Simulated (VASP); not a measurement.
# BaTaS3 in VASP: single point with PBEsol

Aim: the single point of BaTaS3 with PBEsol.

All numbers are computed with VASP 6.6.1; they aren't measurements. Logs are shortened: lines on timing, memory, paths and dates and some standing lists are left out, and cuts for length are marked.

## (1) The cell of the first run

The typed cell holds 10 atoms: a = 6.839 Å, b = 6.839 Å, c = 5.738 Å, α = 90.00°, β = 90.00°, γ = 120.00°.

## (2) Single point, PBEsol

INCAR reads:

```
ALGO = Normal
EDIFF = 1E-6
ENCUT = 520
GGA = PS
ISIF = 2
ISMEAR = -1
LASPH = T
LCHARG = F
LREAL = F
LWAVE = F
NBANDS = 50
NELM = 60
PREC = Accurate
SIGMA = 0.1
```

KPOINTS reads:

```
k-points
0
Gamma
  6 6 6
```

POSCAR reads:

```
BaTaS3
1.0
    6.8393490000      0.0000000000      0.0000000000
   -3.4196740000      5.9230500000      0.0000000000
    0.0000000000      0.0000000000      5.7384190000
Ba S Ta
2 6 2
Direct
    0.3333000000      0.6667000000      0.7500000000
    0.6666000000      0.3333000000      0.2500000000
    0.1686000000      0.3372000000      0.2500000000
    0.8314000000      0.1686000000      0.7500000000
    0.6628000000      0.8314000000      0.2500000000
    0.8314000000      0.6628000000      0.7500000000
    0.1686000000      0.8314000000      0.2500000000
    0.3372000000      0.1686000000      0.7500000000
    0.0000000000      0.0000000000      0.0000000000
    0.0000000000      0.0000000000      0.5000000000
```

Potentials or basis: VASP PAW PBE potentials, release 64 (Ba_sv, S, Ta_pv).

On the command line:

```sh
cat potpaw_PBE.64/Ba_sv/POTCAR potpaw_PBE.64/S/POTCAR potpaw_PBE.64/Ta_pv/POTCAR > POTCAR
mpirun -np 1 vasp_std > vasp.out
```

OUTCAR:

```text
EDIFF = 1E-6
   ENCUT = 520
   GGA = PS
   ISIF = 2
   ISMEAR = -1
   LASPH = T
   LREAL = F
   NELM = 60
   PREC = Accurate

 ion  position               nearest neighbor table
   1  0.333  0.667  0.750-   8 3.42   6 3.42   4 3.42   4 3.42   8 3.42   6 3.42   7 3.47   7 3.47
                             3 3.47   3 3.47   5 3.47   5 3.47
   2  0.667  0.333  0.250-   3 3.42   7 3.42   5 3.42   5 3.42   3 3.42   7 3.42   8 3.47   8 3.47
                             4 3.47   4 3.47   6 3.47   6 3.47
   3  0.169  0.337  0.250-   9 2.46  10 2.46   2 3.42   2 3.42   1 3.47   1 3.47
   4  0.831  0.169  0.750-   9 2.46  10 2.46   1 3.42   1 3.42   2 3.47   2 3.47
   5  0.663  0.831  0.250-   9 2.46  10 2.46   2 3.42   2 3.42   1 3.47   1 3.47
   6  0.831  0.663  0.750-   9 2.46  10 2.46   1 3.42   1 3.42   2 3.47   2 3.47
   7  0.169  0.831  0.250-   9 2.46  10 2.46   2 3.42   2 3.42   1 3.47   1 3.47
   8  0.337  0.169  0.750-   9 2.46  10 2.46   1 3.42   1 3.42   2 3.47   2 3.47
   9  0.000  0.000  0.000-   4 2.46   7 2.46   6 2.46   3 2.46   5 2.46   8 2.46  10 2.87  10 2.87

  10  0.000  0.000  0.500-   4 2.46   7 2.46   6 2.46   3 2.46   5 2.46   8 2.46   9 2.87   9 2.87

  LATTYP: Found a hexagonal cell.
 ALAT       =     6.8393490000
 C/A-ratio  =     0.8390300012

  Lattice vectors:

 A1 = (   6.8393490000,   0.0000000000,   0.0000000000)
 A2 = (  -3.4196740000,   5.9230500000,   0.0000000000)
 A3 = (   0.0000000000,   0.0000000000,   5.7384190000)

Analysis of symmetry for initial positions (statically):
=====================================================================
 Subroutine PRICEL returns:
 Original cell was already a primitive cell.

 Routine SETGRP: Setting up the symmetry group for a
 hexagonal supercell.

 Subroutine GETGRP returns: Found  4 space group operations
 (whereof  2 operations were pure point group operations)
 out of a pool of 24 trial point group operations.

The static configuration has the point symmetry C_2 .
 The point group associated with its full space group is C_2v.

Analysis of symmetry for dynamics (positions and initial velocities):
=====================================================================
 Subroutine PRICEL returns:
 Original cell was already a primitive cell.

 Routine SETGRP: Setting up the symmetry group for a
 hexagonal supercell.

 Subroutine GETGRP returns: Found  4 space group operations
 (whereof  2 operations were pure point group operations)
 out of a pool of 24 trial point group operations.

The dynamic configuration has the point symmetry C_2 .
 The point group associated with its full space group is C_2v.

 Subroutine INISYM returns: Found  4 space group operations
 (whereof  2 operations are pure point group operations),
 and found     1 'primitive' translations

----------------------------------------------------------------------------------------

                                     Primitive cell

  volume of cell :     232.4622

  direct lattice vectors                    reciprocal lattice vectors
     6.839349000  0.000000000  0.000000000     0.146212746  0.084415956  0.000000000
    -3.419674000  5.923050000  0.000000000     0.000000000  0.168831936  0.000000000
     0.000000000  0.000000000  5.738419000     0.000000000  0.000000000  0.174264026

  length of vectors
     6.839349000  6.839348768  5.738419000     0.168831931  0.168831936  0.174264026

  position of ions in fractional coordinates (direct lattice)
     0.333300000  0.666700000  0.750000000
     0.666600000  0.333300000  0.250000000
     0.168600000  0.337200000  0.250000000
     0.831400000  0.168600000  0.750000000
     0.662800000  0.831400000  0.250000000
     0.831400000  0.662800000  0.750000000
     0.168600000  0.831400000  0.250000000
     0.337200000  0.168600000  0.750000000
     0.000000000  0.000000000  0.000000000
     0.000000000  0.000000000  0.500000000

  ion indices of the primitive-cell ions
   primitive index   ion index
                 1           1
                 2           2
                 3           3
                 4           4
                 5           5
                 6           6
                 7           7
                 8           8
                 9           9
                10          10

----------------------------------------------------------------------------------------

 KPOINTS: k-points

Automatic generation of k-mesh.
 Grid dimensions read from file:
 generate k-points for:    6    6    6

 Generating k-lattice:

  Cartesian coordinates                     Fractional coordinates (reciprocal lattice)
     0.024368791  0.014069326  0.000000000     0.166666667 -0.000000000  0.000000000
     0.000000000  0.028138656  0.000000000     0.000000000  0.166666667  0.000000000
     0.000000000  0.000000000  0.029044004     0.000000000  0.000000000  0.166666667

  Length of vectors
     0.028138655  0.028138656  0.029044004

  Shift w.r.t. Gamma in fractional coordinates (k-lattice)
     0.000000000  0.000000000  0.000000000

 Subroutine IBZKPT returns following result:
 ===========================================

 Found     52 irreducible k-points:

 Following reciprocal coordinates:
            Coordinates               Weight
  0.000000  0.000000  0.000000      1.000000
  0.166667  0.000000  0.000000      4.000000
  0.000000  0.166667  0.000000      2.000000
  0.333333  0.000000  0.000000      4.000000
  0.000000  0.333333  0.000000      2.000000
  0.500000  0.000000  0.000000      2.000000
[... 16 lines left out ...]
  0.333333  0.166667  0.166667      8.000000
 -0.166667  0.500000  0.166667      8.000000
 [... further k-points ...]
   k-points           NKPTS =     52   k-points in BZ     NKDIM =     52   number of bands    NBANDS=     50
   number of dos      NEDOS =    301   number of ions     NIONS =     10
   total plane-waves  NPLWV = 139968
   dimension x,y,z NGX =    54 NGY =   54 NGZ =   48
   dimension x,y,z NGXF=   108 NGYF=  108 NGZF=   96
   ions per type =               2   6   2
   NGX,Y,Z   is equivalent  to a cutoff of  13.13, 13.13, 13.91 a.u.
   NGXF,Y,Z  is equivalent  to a cutoff of  26.25, 26.25, 27.81 a.u.
 SYSTEM =  unknown system
   PREC   = accura    normal or accurate (medium, high low for compatibility)
   ISTART =      0    job   : 0-new  1-cont  2-samecut
   ICHARG =      2    charge: 1-file 2-atom 10-const
   ISPIN  =      1    spin polarized calculation?
   LNONCOLLINEAR =      F non collinear calculations
   LSORBIT =      F    spin-orbit coupling
   LASPH  =      T    aspherical Exc in radial PAW
   ENCUT  =  520.0 eV  38.22 Ry    6.18 a.u.  12.72 12.72 10.67*2*pi/ulx,y,z
   NELM   =     60;   NELMIN=  2; NELMDL= -5     # of ELM steps
   EDIFF  = 0.1E-05   stopping-criterion for ELM
   LREAL  =      F    real-space projection
   EDIFFG = 0.1E-04   stopping-criterion for IOM
   NSW    =      0    number of steps for IOM
   IBRION =     -1    ionic relax: 0-MD 1-quasi-New 2-CG
   NFREE  =      0    steps in history (QN), initial steepest desc. (CG)
   ISIF   =      2    stress and relaxation
   ISYM   =      2    0-nonsym 1-usesym 2-fastsym
   POTIM  = 0.5000    time-step for ionic-motion
   TEBEG  =    0.0;   TEEND  =   0.0 temperature during run
   PSTRESS=    0.0 pullay stress
   NELECT =      78.0000    total number of electrons
   NUPDOWN=      -1.0000    fix difference up-down
   EMIN   =  10.00;   EMAX   =-10.00  energy-range for DOS
   EFERMI =   0.00;   METHOD = LEGACY
   ISMEAR =    -1;   SIGMA  =   0.10  broadening in eV -4-tet -1-fermi 0-gaus
   EFERMI_NEDOS =   21; number of points for ismear=-14 and -15
   IALGO  =     38    algorithm
   IMIX   =      4    mixing-type and parameters
     AMIX     =   0.40;   BMIX     =  1.00
     AMIX_MAG =   1.60;   BMIX_MAG =  1.00
  volume/ion in A,a.u.               =      23.25       156.87
  Fermi-wavevector in a.u.,A,eV,Ry     =   1.137598  2.149749 17.607703  1.294130
  Thomas-Fermi vector in A             =   2.274303
   LORBIT       =      0    0 simple, 1 ext, 2 COOP (PROOUT), +10 PAW based schemes
   GGA     = PS    functional components
   LHFCALC =     F    Hartree Fock is set to
   AEXX    =    0.0000 exact exchange contribution
   IVDW    =     0    specifies the selected vdW correction
   LEPSILON=     F    determine dielectric tensor
   LRPA    =     F    only Hartree local field effects (RPA)
 non-spin polarized calculation
  energy-cutoff  :      520.00
  volume of cell :      232.46
 maximum number of plane-waves:      6303
 NGX is ok and might be reduce to    54
   NGX = 25   NGY = 25   NGZ = 21

 number of electron      77.9999994 magnetization

 Free energy of the ion-electron system (eV)
  ---------------------------------------------------
  ext. energy  EPLUGINS =         0.00000000
  ---------------------------------------------------
  free energy    TOTEN  =       -71.05514806 eV

  energy without entropy =      -70.95457633  energy(sigma->0) =      -71.00486220

 E-fermi :   5.1909     XC(G=0): -10.0304

 val. band max:        5.1640916021   @ k =   0.0000   0.1667   0.1667
 cond. band min:       5.2008980723   @ k =   0.3333   0.3333   0.3333
 fundamental gap:      0.0368064702
 Fermi energy:         5.1909349215

 k-point     1 :       0.0000    0.0000    0.0000
  band No.  band energies     occupation
      1     -30.8847      2.00000
      2     -30.7165      2.00000
      3     -30.7165      2.00000
      4     -30.6066      2.00000
      5     -30.6066      2.00000
      6     -30.0638      2.00000
[... 42 lines left out ...]
     49       8.3462      0.00000
     50       8.3482      0.00000

 k-point     2 :       0.1667    0.0000    0.0000
  band No.  band energies     occupation
      1     -30.8846      2.00000
      2     -30.7165      2.00000
      3     -30.7165      2.00000
      4     -30.6066      2.00000
      5     -30.6066      2.00000
      6     -30.0638      2.00000
[... 1158 lines left out ...]
 k-point    24 :      -0.1667    0.5000    0.1667
  band No.  band energies     occupation
      1     -30.8327      2.00000
      2     -30.7092      2.00000
      3     -30.7092      2.00000
      4     -30.6141      2.00000
      5     -30.6141      2.00000
      6     -30.1221      2.00000
[... 42 lines left out ...]
     49       8.5944      0.00000
     50       8.7022      0.00000

 [... further k-points ...]

------------------------ aborting loop because EDIFF is reached ----------------------------------------

  FORCE on cell =-STRESS in cart. coord.  units (eV):
  Direction    XX          YY          ZZ          XY          YZ          ZX
  --------------------------------------------------------------------------------------
  -------------------------------------------------------------------------------------
  Total        0.6248910      0.6248060     -1.8644288      0.0000001      0.0000000      0.0000000
  in kB        4.3068769      4.3062909    -12.8500249      0.0000004      0.0000000      0.0000000
  external PRESSURE =      -1.4122857 kB  Pullay stress =       0.0000000 kB

 VOLUME and BASIS-vectors are now :
 -----------------------------------------------------------------------------
  energy-cutoff  :      520.00
  volume of cell :      232.46
      direct lattice vectors                 reciprocal lattice vectors
     6.839349000  0.000000000  0.000000000     0.146212746  0.084415956  0.000000000
    -3.419674000  5.923050000  0.000000000     0.000000000  0.168831936  0.000000000
     0.000000000  0.000000000  5.738419000     0.000000000  0.000000000  0.174264026

 POSITION                                       TOTAL-FORCE (eV/Angst)
 -----------------------------------------------------------------------------------
     -0.00034      3.94890      4.30381         0.000423     -0.000348      0.000000
      3.41933      1.97415      1.43460         0.000423      0.000348      0.000000
      0.00000      1.99725      1.43460        -0.000082      0.441164     -0.000000
      5.10968      0.99863      4.30381        -0.382029      0.220568      0.000000
      1.69000      4.92442      1.43460        -0.382029     -0.220568     -0.000000
      3.41967      3.92580      4.30381        -0.000083     -0.441164      0.000000
     -1.69000      4.92442      1.43460         0.382157     -0.220739      0.000000
      1.72967      0.99863      4.30381         0.382157      0.220739     -0.000000
      0.00000      0.00000      0.00000        -0.000468      0.000000      0.000000
      0.00000      0.00000      2.86921        -0.000468      0.000000      0.000000
 -----------------------------------------------------------------------------------
    total drift:                               -0.000009      0.000000      0.000000

  FREE ENERGIE OF THE ION-ELECTRON SYSTEM (eV)
  ---------------------------------------------------
  free  energy   TOTEN  =       -71.0551480592 eV

  energy  without entropy=      -70.9545763320  energy(sigma->0) =      -71.00486220
```

It took 18 min on 1 thread of Intel Xeon 8259CL, shared host; peak memory 0.7 GiB.

What came out:

```yaml
Free_energy: -71.0551 eV
Pressure: -0.1 GPa
Largest_force: 0.441 eV/Å
Band_gap_on_the_k_mesh: zero (bands 39 and 40 overlap by 0.51 eV)
```

Forces in eV/Å, atoms in the order of the input:
```
Ba   0.000  0.000  0.000
Ba   0.000  0.000  0.000
S    0.000  0.441  0.000
S   -0.382  0.221  0.000
S   -0.382 -0.221  0.000
S    0.000 -0.441  0.000
S    0.382 -0.221  0.000
S    0.382  0.221  0.000
Ta   0.000  0.000  0.000
Ta   0.000  0.000  0.000
```

Stress tensor (GPa, compression positive):
```
 0.43  0.00  0.00
 0.00  0.43  0.00
 0.00  0.00 -1.29
```

Levels at points of the mesh, in eV from the Fermi level:
```csv
k point,band 35,band 36,band 37,band 38,band 39,band 40,band 41,band 42,band 43,band 44
"(0.00, 0.00, 0.00)",-2.46,-1.85,-1.64,-1.64,-1.28,-0.20,-0.20,0.62,0.62,1.70
"(0.50, 0.00, 0.00)",-3.00,-2.07,-1.95,-1.83,-1.74,0.29,0.83,0.83,1.31,2.14
"(0.00, 0.50, 0.00)",-3.00,-2.07,-1.95,-1.83,-1.74,0.29,0.83,0.83,1.31,2.14
"(0.00, 0.00, 0.50)",-1.74,-1.74,-1.74,-1.74,0.09,0.09,0.27,0.27,0.27,0.27
"(0.50, 0.00, 0.50)",-2.88,-2.88,-1.87,-1.87,0.11,0.11,0.75,0.75,0.96,0.96
"(0.00, 0.50, 0.50)",-2.88,-2.88,-1.87,-1.87,0.11,0.11,0.75,0.75,0.96,0.96
```

Caveat: the PAW data sets were made with another functional, which shifts forces and pressure a little; spin-orbit coupling is left out, which moves the levels of the heavy elements.

The gap in the log of VASP goes by the Fermi energy; the results here count the filled bands.